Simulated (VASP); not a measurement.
# Si11BN16 (a cell with a defect) in VASP: notebook, part 3 of 3

VASP 6.6.1.

## Step 4: Single point, PBE, collinear spin

The input, INCAR:

```
SYSTEM = Si11BN16
PREC = Accurate
ENCUT = 520
EDIFF = 1E-6
ISMEAR = -1
SIGMA = 0.01
LREAL = .False.
LASPH = .True.
NELM = 200
ALGO = Normal
ISIF = 2
LWAVE = .False.
LCHARG = .False.
ISPIN = 2
MAGMOM = 0 0 0 0 0 0 0 0 0 0 0 0.09 0.19 0.04 0.04 0.04 0.15 0.04 0.04 0.1 0.34 0.04 0.11 0.05 0.15 0.06 0.04 -0.01
LORBIT = 11
NUPDOWN = 2.0
GGA = PE
NELECT = 126.0
NBANDS = 88
GGA_COMPAT = .False.
```

The input, KPOINTS:

```
regular mesh
0
Gamma
  1 1 1
  0 0 0
```

The input, POSCAR:

```
Si11BN16
1.0
    7.6633883346      0.0000000000      0.0000000000
   -3.8316941673      6.6366889768      0.0000000000
    0.0000000000      0.0000000000      5.8522779955
Si N B
11 16 1
Direct
    0.2299176286      0.8299241720      0.3772976442
    0.4088439543      0.2284807320      0.1249482084
    0.8257312540      0.5969518822      0.1253967204
    0.1816259495      0.4025037654      0.3764638549
    0.5918414062      0.7703012579      0.3719484226
    0.7763530130      0.1749323942      0.1241283914
    0.2287089351      0.8301682296      0.8707473087
    0.8173800648      0.5924338741      0.6255231590
    0.1805783376      0.4014586926      0.8671922437
    0.5923839714      0.7704496221      0.8729790473
    0.7647304894      0.1725995593      0.6233970121
    0.3315738158      0.6679525349      0.3698846481
    0.6723743598      0.3336938178      0.1268375517
    0.9653048754      0.6676842702      0.3787298928
    0.2953263614      0.9684130103      0.1241542411
    0.6654609423      0.6981310043      0.1226774095
    0.3401488424      0.2953561153      0.3910284178
    0.0411650348      0.3237108452      0.1215274695
    0.7004944393      0.0312877598      0.3729127505
    0.3309513801      0.6673543724      0.8686771130
    0.6461437110      0.3247042812      0.6282662932
    0.9650966155      0.6674140277      0.8728591276
    0.3024075962      0.9830726593      0.6244178360
    0.6659432700      0.7019104404      0.6230583138
    0.3397184223      0.2939881802      0.8571864143
    0.0292702909      0.3293467324      0.6217084535
    0.6997414351      0.0314925308      0.8740795258
    0.4040034006      0.2237596217      0.6256013885
```

Potentials or basis: VASP PAW PBE potentials, release 64 (Si, N, B).

Run with:

```console
$ cat potpaw_PBE.64/Si/POTCAR potpaw_PBE.64/N/POTCAR potpaw_PBE.64/B/POTCAR > POTCAR
$ mpirun -np 1 vasp_gam > vasp.out
```

OUTCAR:

```text
SYSTEM = Si11BN16
   PREC = Accurate
   ENCUT = 520
   EDIFF = 1E-6
   ISMEAR = -1
   LREAL = .False.
   LASPH = .True.
   NELM = 200
   ISIF = 2
   ISPIN = 2
   LORBIT = 11
   NUPDOWN = 2.0
   GGA = PE
   NELECT = 126.0

 ion  position               nearest neighbor table
   1  0.230  0.830  0.377-  15 1.74  12 1.77  23 1.77  14 1.77   7 2.89   7 2.96   5 3.03   2 3.03
                             3 3.07   4 3.11   8 3.11
   2  0.409  0.228  0.125-  15 1.73  13 1.76  17 1.80  25 1.80   3 3.03   1 3.03   7 3.04   6 3.04
                             4 3.05   9 3.07
   3  0.826  0.597  0.125-  22 1.74  14 1.75  16 1.75  13 1.76   8 2.93   8 2.93   2 3.03   6 3.06
                             1 3.07   7 3.07   5 3.07  10 3.09
   4  0.182  0.403  0.376-  26 1.76  18 1.76  12 1.77  17 1.78   9 2.87   9 2.98   5 2.99   2 3.05
                             6 3.07   1 3.11  11 3.13
   5  0.592  0.770  0.372-  19 1.74  12 1.74  24 1.75  16 1.75  10 2.92  10 2.93   4 2.99   1 3.03
                             6 3.06  11 3.06   8 3.07   3 3.07
   6  0.776  0.175  0.124-  19 1.74  27 1.75  13 1.76  18 1.76  11 2.92  11 2.93   2 3.04   5 3.06
                             3 3.06  10 3.06   4 3.07   9 3.08
   7  0.229  0.830  0.871-  15 1.74  23 1.76  22 1.77  20 1.77   1 2.89   1 2.96   2 3.04  10 3.04
                             3 3.07   8 3.09   9 3.12
   8  0.817  0.592  0.626-  24 1.74  14 1.75  22 1.75  21 1.80   3 2.93   3 2.93  11 3.04  10 3.05
                             5 3.07   7 3.09   1 3.11
   9  0.181  0.401  0.867-  26 1.75  18 1.75  20 1.77  25 1.78   4 2.87   4 2.98  10 3.01   2 3.07
                             6 3.08  11 3.11   7 3.12
  10  0.592  0.770  0.873-  24 1.74  27 1.74  20 1.75  16 1.75   5 2.92   5 2.93   9 3.01   7 3.04
                             8 3.05  11 3.05   6 3.06   3 3.09
  11  0.765  0.173  0.623-  19 1.74  27 1.74  26 1.77  21 1.80   6 2.92   6 2.93   8 3.04  10 3.05
                             5 3.06   9 3.11   4 3.13
  12  0.332  0.668  0.370-   5 1.74   1 1.77   4 1.77
  13  0.672  0.334  0.127-   3 1.76   6 1.76   2 1.76
  14  0.965  0.668  0.379-   8 1.75   3 1.75   1 1.77
  15  0.295  0.968  0.124-   2 1.73   1 1.74   7 1.74
  16  0.665  0.698  0.123-   3 1.75   5 1.75  10 1.75
  17  0.340  0.295  0.391-  28 1.64   4 1.78   2 1.80
[... 8 lines left out ...]
  26  0.029  0.329  0.622-   9 1.75   4 1.76  11 1.77
  27  0.700  0.031  0.874-  11 1.74  10 1.74   6 1.75
  28  0.404  0.224  0.626-  23 1.60  21 1.61  25 1.62  17 1.64

  LATTYP: Found a hexagonal cell.
 ALAT       =     7.6633883346
 C/A-ratio  =     0.7636671587

  Lattice vectors:

 A1 = (   7.6633883346,   0.0000000000,   0.0000000000)
 A2 = (  -3.8316941673,   6.6366889768,   0.0000000000)
 A3 = (   0.0000000000,   0.0000000000,   5.8522779955)

Analysis of symmetry for initial positions (statically):
=====================================================================
 Subroutine PRICEL returns:
 Original cell was already a primitive cell.

 Routine SETGRP: Setting up the symmetry group for a
 hexagonal supercell.

 Subroutine GETGRP returns: Found  1 space group operations
 (whereof  1 operations were pure point group operations)
 out of a pool of 24 trial point group operations.

The static configuration has the point symmetry C_1 .

Analysis of symmetry for dynamics (positions and initial velocities):
=====================================================================
 Subroutine PRICEL returns:
 Original cell was already a primitive cell.

 Routine SETGRP: Setting up the symmetry group for a
 hexagonal supercell.

 Subroutine GETGRP returns: Found  1 space group operations
 (whereof  1 operations were pure point group operations)
 out of a pool of 24 trial point group operations.

The dynamic configuration has the point symmetry C_1 .

Analysis of structural, dynamic, and magnetic symmetry:
=====================================================================
 Subroutine PRICEL returns:
[... 159 lines left out ...]
  Fermi-wavevector in a.u.,A,eV,Ry     =   1.229228  2.322905 20.558438  1.511003
  Thomas-Fermi vector in A             =   2.364124
   LORBIT       =     11    0 simple, 1 ext, 2 COOP (PROOUT), +10 PAW based schemes
   GGA     = PE    functional components
   LHFCALC =     F    Hartree Fock is set to
   AEXX    =    0.0000 exact exchange contribution
   IVDW    =     0    specifies the selected vdW correction
   LEPSILON=     F    determine dielectric tensor
   LRPA    =     F    only Hartree local field effects (RPA)
 spin polarized calculation
  energy-cutoff  :      520.00
  volume of cell :      297.64
 maximum number of plane-waves:      3980
 NGX is ok and might be reduce to    60
   NGX = 29   NGY = 29   NGZ = 21

 number of electron     125.9999998 magnetization       2.0000117

 Free energy of the ion-electron system (eV)
  ---------------------------------------------------
  ext. energy  EPLUGINS =         0.00000000
  ---------------------------------------------------
  free energy    TOTEN  =      -229.35092893 eV

  energy without entropy =     -229.35080837  energy(sigma->0) =     -229.35086865

 E-fermi :   6.0713     XC(G=0): -10.5765

 val. band max:        5.9990905931   @ k =   0.0000   0.0000   0.0000
 cond. band min:       6.1434288195   @ k =   0.0000   0.0000   0.0000
 fundamental gap:      0.1443382263
 Fermi energy:         6.0663732659

 spin component 1

 k-point     1 :       0.0000    0.0000    0.0000
  band No.  band energies     occupation
      1     -11.8205      1.00000
      2     -10.4261      1.00000
      3     -10.3031      1.00000
      4      -9.9858      1.00000
      5      -9.6613      1.00000
      6      -9.6358      1.00000
[... 67 lines left out ...]
     74      11.4323      0.00000
     75      12.0953      0.00000
 Fermi energy:         6.0712596651

 spin component 2

 k-point     1 :       0.0000    0.0000    0.0000
  band No.  band energies     occupation
      1     -11.7142      1.00000
      2     -10.3686      1.00000
      3     -10.2115      1.00000
      4      -9.7790      1.00000
      5      -9.5823      1.00000
      6      -9.3739      1.00000
[... 67 lines left out ...]
     74      11.4625      0.00000
     75      12.1302      0.00000
 [bands above 75 left out]

------------------------ aborting loop because EDIFF is reached ----------------------------------------

  FORCE on cell =-STRESS in cart. coord.  units (eV):
  Direction    XX          YY          ZZ          XY          YZ          ZX
  --------------------------------------------------------------------------------------
  -------------------------------------------------------------------------------------
  Total      -27.9563437    -25.9053055     -6.9259991      1.4439000      0.0104170     -0.4761353
  in kB     -150.4851714   -139.4447135    -37.2817051      7.7723161      0.0560735     -2.5629712
  external PRESSURE =    -109.0705300 kB  Pullay stress =       0.0000000 kB

 VOLUME and BASIS-vectors are now :
 -----------------------------------------------------------------------------
  energy-cutoff  :      520.00
  volume of cell :      297.64
      direct lattice vectors                 reciprocal lattice vectors
     7.663388335  0.000000000  0.000000000     0.130490581  0.075338772  0.000000000
    -3.831694167  6.636688977  0.000000000     0.000000000  0.150677545  0.000000000
     0.000000000  0.000000000  5.852277995     0.000000000  0.000000000  0.170873633

 POSITION                                       TOTAL-FORCE (eV/Angst)
 -----------------------------------------------------------------------------------
     -1.41807      5.50795      2.20805        -0.268910      0.234246      0.180142
      2.25766      1.51636      0.73123        -0.883425      0.242432     -0.035878
      4.04056      3.96178      0.73386         0.228578      0.545618      0.037914
     -0.15040      2.67129      2.20317         0.004251     -0.279271     -0.080886
      1.58395      5.11225      2.17675         0.476882     -0.366480      0.213963
      5.27921      1.16097      0.72643         0.516069     -0.282965     -0.129407
[... 20 lines left out ...]
      5.24172      0.20901      5.11536        -0.005181      0.497387      0.102718
      2.23866      1.48502      3.66119        -0.512444      0.045391     -0.071603
 -----------------------------------------------------------------------------------
    total drift:                               -0.000874     -0.000168     -0.000356

  FREE ENERGIE OF THE ION-ELECTRON SYSTEM (eV)
  ---------------------------------------------------
  free  energy   TOTEN  =      -229.3509289251 eV

  energy  without entropy=     -229.3508083719  energy(sigma->0) =     -229.35086865

 total charge

# of ion       s       p       d       tot
------------------------------------------
    1        0.656   0.928   0.000   1.584
    2        0.652   0.920   0.000   1.571
    3        0.657   0.948   0.000   1.605
    4        0.656   0.927   0.000   1.583
    5        0.661   0.953   0.000   1.613
    6        0.658   0.943   0.000   1.601
[... 20 lines left out ...]
   27        1.203   2.731   0.000   3.934
   28        0.603   1.151   0.000   1.754
--------------------------------------------------
tot         27.140  54.426   0.000  81.566

 magnetization (x)

# of ion       s       p       d       tot
------------------------------------------
    1       -0.002  -0.002   0.000  -0.004
    2       -0.002  -0.004   0.000  -0.007
    3       -0.001  -0.002   0.000  -0.003
    4       -0.001  -0.003   0.000  -0.004
    5       -0.001  -0.002   0.000  -0.003
    6       -0.001  -0.002   0.000  -0.003
[... 20 lines left out ...]
   27        0.001   0.037   0.000   0.038
   28       -0.005  -0.015   0.000  -0.020
--------------------------------------------------
tot          0.034   1.384   0.000   1.418
```

Run time: 76 s. Hardware: 1 thread of Intel Xeon 8259CL, shared host; peak memory 0.48 GiB.

What came out:

| Item | Value |
| --- | --- |
| Free energy | -229.3509 eV |
| Largest force | 0.917 eV/Å |
| Net moment | 2.00 μB per cell |
| Site moments | Si -0.00, -0.01 (each value once); N +0.09, +0.18, +0.03, +0.04, +0.15, +0.35, +0.11, +0.05, +0.16, +0.06 (each value once); B -0.02 μB |
| Valence electrons inside the program's atomic spheres | Si 1.58, 1.57, 1.60, 1.61, 1.59 (each value once); N 3.91, 3.90, 3.92, 3.94, 3.81, 3.79, 3.85, 3.93 (each value once); B 1.75 |

Forces in eV/Å, atoms in the order of the input:
```
Si  -0.269  0.234  0.180
Si  -0.883  0.242 -0.036
Si   0.229  0.546  0.038
Si   0.004 -0.279 -0.081
Si   0.477 -0.366  0.214
Si   0.516 -0.283 -0.129
Si  -0.020  0.161 -0.151
Si   0.063  0.298 -0.005
Si   0.108 -0.158  0.051
Si   0.259 -0.361 -0.153
Si   0.207 -0.101  0.057
N   -0.081 -0.149  0.186
N    0.121  0.004 -0.056
N   -0.232 -0.100 -0.279
N    0.023 -0.492  0.005
N   -0.231  0.143  0.055
N    0.267 -0.128 -0.489
N    0.062 -0.067  0.139
N   -0.063  0.508 -0.020
N   -0.066 -0.040  0.040
N    0.262  0.074 -0.179
N   -0.279 -0.099  0.093
N    0.144 -0.368 -0.062
N   -0.239  0.294 -0.046
N    0.170 -0.087  0.581
N   -0.031  0.032  0.017
N   -0.005  0.497  0.103
B   -0.512  0.045 -0.072
```

Caveat: the k points lie up to 1.07 Å⁻¹ apart, too coarse for converged energies, forces and pressures; the cell carries a net charge on a neutralising background, which shifts energy and pressure; the cell is charged against a uniform background, so pressure and absolute levels hang on convention; the total moment is fixed, so each spin has its own Fermi level and the state may be an excited one.
